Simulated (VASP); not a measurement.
# Te: on-the-fly training of a machine-learned force field

Te, P3_121 (no. 152), 18 atoms in the cell. LDA, machine-learned force field (on-the-fly training); PAW potentials Te (LDA set).

Atoms in the training cell: 18; Target temperature (K): 300; Ensemble of the training: NpT, Langevin, temperature ramp.

## Input

INCAR:
```
PREC = Normal
ENCUT = 230
EDIFF = 1E-6
ISMEAR = 0
SIGMA = 0.05
ALGO = Normal
LREAL = Auto
LASPH = T
NELM = 80
NELMIN = 4
LWAVE = F
LCHARG = F
GGA = CA
KPAR = 4
NCORE = 2
IBRION = 0
NSW = 3000
POTIM = 3
TEBEG = 90
TEEND = 390
ISYM = 0
MDALGO = 3
LANGEVIN_GAMMA = 10
ISIF = 3
RANDOM_SEED = 914264 0 0
LANGEVIN_GAMMA_L = 5
PMASS = 100
ML_LMLFF = T
ML_MODE = train
NWRITE = 0
ML_MCONF = 600
ML_MB = 1200
```

KPOINTS:
```
k-points
0
Gamma
  2 2 1
```

POSCAR:
```
Te
1.0
   -2.227000000000      3.857277148500      5.924000000000
    4.454000000000      0.000000000000      5.924000000000
    6.681000000000     11.571831445500      0.000000000000
Te
18
Direct
   -0.001006421094     -0.001509057860      0.237135332831
    0.002141457397     -0.001030318983      0.582176587436
    0.504462306760      0.503121208811      0.404776807912
   -0.016196137351      0.003704624887      0.917146353125
    0.513703919245      0.488350933293      0.747394800055
    0.505450606664      0.482767901370      0.074749165962
    0.466561857684      0.192880163119      0.931615734936
    0.460875750649      0.199820984235      0.269047648758
    0.959980802829      0.690044843904      0.107309202693
    0.464871775927      0.200041124147      0.596290895110
    0.976406838221      0.689876110643      0.430971667016
    0.963801712515      0.698852222952      0.762965925413
    0.035385607737      0.300224421030      0.981178033753
    0.047818611337      0.292772530767      0.323461786962
    0.541101986569      0.781072839262      0.154376993867
    0.022043984786      0.291149951604      0.659544903889
    0.537615894978      0.805460860319      0.486135095835
    0.537429028248      0.784773588243      0.824683741232
```

Commands:
```
cat potpaw_LDA.64/Te/POTCAR > POTCAR
# POSCAR: the crystal's sites, moved at random by about 0.06 A along each axis
mpirun -np 8 vasp_std > vasp.out
cp ML_ABN ../ML_AB.train
cp ML_FFN ../ML_FF.train
```

## Result

- MD steps with a DFT calculation: 148
- MD steps: 3000
- Force error on the training data while learning (meV/Å): 124.0
- Energy error on the training data while learning (meV/atom): 10.011
- Last threshold of the force error (eV/Å): 0.0492

Errors on the training data as learning went on:

| MD step | Energy (meV/atom) | Forces (meV/Å) | Stress (kbar) |
|---|---|---|---|
| 1 | 9.777 | 131.4 | 43.88 |
| 4 | 0.153 | 285.5 | 0.93 |
| 8 | 0.398 | 137.5 | 0.43 |
| 11 | 0.273 | 101.0 | 0.32 |
| 14 | 0.343 | 90.0 | 0.51 |
| 82 | 1.042 | 71.4 | 2.21 |
| 253 | 1.829 | 82.7 | 5.35 |
| 491 | 9.110 | 93.6 | 9.17 |
| 753 | 9.149 | 100.5 | 9.73 |
| 1224 | 9.937 | 106.7 | 9.75 |
| 2107 | 9.756 | 107.2 | 9.79 |
| 2367 | 9.615 | 111.5 | 9.67 |
| 2832 | 9.977 | 116.4 | 9.55 |
| 2999 | 10.011 | 124.0 | 9.31 |

DFT calculations in each fifth of the run: 53, 27, 14, 21, 33.

ML_LOGFILE:
```
ML_LOGFILE 0.2.5

* MEMORY INFORMATION ********************

Estimated memory consumption for ML force field generation (MB):

Persistent allocations for force field  :     63.6
|
|-- CMAT for basis  :      6.8
|-- SINV for basis  :      3.4
|-- FMAT for basis  :     48.3
|-- DESC for basis  :      0.4
|-- DESC product matrix  :      1.7

Persistent allocations for ab initio data     :      1.1
|
|-- Ab initio data  :      1.0
|-- Ab initio data (new)  :      0.0

Temporary allocations for sparsification  :     50.1
|
|-- SVD matrices  :     50.0

Other temporary allocations  :     11.5
|
|-- Descriptors  :      3.8
|-- Regression  :      3.7
|-- Prediction  :      4.1

Total memory consumption  :    128.0

********************

* MACHINE LEARNING SETTINGS ********************

General settings
------------------------------------------------------------
Machine learning operation mode in strings (supertag)  :         train (I) ML_MODE
Machine learning operation mode  :             0     ML_ISTART
Machine learning force field type  :        kernel     ML_TYPE
Controls the verbosity of the output at each MD step when machine learning is used  :             1     ML_OUTPUT_MODE
[... 435 lines left out ...]

Program part                                         system clock (sec)       cpu time (sec)
---------------------------------------------------|--------------------|-------------------
Setup (file I/O, parameters,...)                   |              0.123 |              0.119
Descriptor and design matrix                       |              6.279 |              6.176
Sparsification of configurations                   |              0.960 |              0.944
Regression                                         |              0.821 |              0.808
Prediction                                         |             12.095 |             11.896
---------------------------------------------------|--------------------|-------------------
TOTAL                                              |             20.277 |             19.943

********************
```

Limits: These errors are on the data that the field was fitted to, not on fresh structures; the cell changed its shape by 12 % in training, so part of the data may belong to another structure; the force error is 42 % of the forces' spread, so the field can't be used as it stands; a refit of the same data may do far better and has to be tested.

VASP 6.6.1 took 986 s on 8 cores (Intel Xeon Platinum 8488C (Sapphire Rapids)), a shared host.
